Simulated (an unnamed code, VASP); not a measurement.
One calculation of Si, two programs

```
CELL_PARAMETERS angstrom
0.00000 2.71283 2.71283
2.71283 0.00000 2.71283
2.71283 2.71283 0.00000
ATOMIC_POSITIONS crystal
Si 0.50000 0.50000 0.50000
Si 0.75000 0.75000 0.75000
```

Alike in both runs: task single point; functional PBE; k mesh 10 × 10 × 10; occupations gaussian, width 0.05 eV; no spin polarisation.

```csv
,VASP,unnamed code
version,VASP 6.6.1,unnamed code
potentials or method,"VASP PAW PBE potentials, release 64 (Si), cutoff 520 eV","scalar-relativistic, plane waves, PAW"
valence electrons in the cell,8,8
```

The unnamed code gave:

```
gap on the k mesh at the Fermi level (eV) : 0.57
least direct gap on the mesh (eV)         : 2.56
pressure (GPa)                            : 2.3
```

Which values does VASP return?

gap on the k mesh at the Fermi level (eV): 0.58; least direct gap on the mesh (eV): 2.57; pressure (GPa): 2.2.

With one functional, cell and mesh, what is left measures potentials, basis and numerics.

Run times:

|  | VASP | unnamed code |
| --- | --- | --- |
| wall time | not given | 1.2 s |
| run on | 1 core | 1 thread |
| processor | Intel Xeon 6975P-C | Arm Neoverse V1 |
| launch command | `mpirun -np 1 vasp_std > vasp.out` | `dft run input.yaml --threads 1 --pin off --max-ram 2048MiB --backend cpu --events-out ev --progress --plain --runs-dir out` |

Each run was timed once on a shared host, so it is rough. A time includes anything else that the run computed. The unnamed code was a development build.
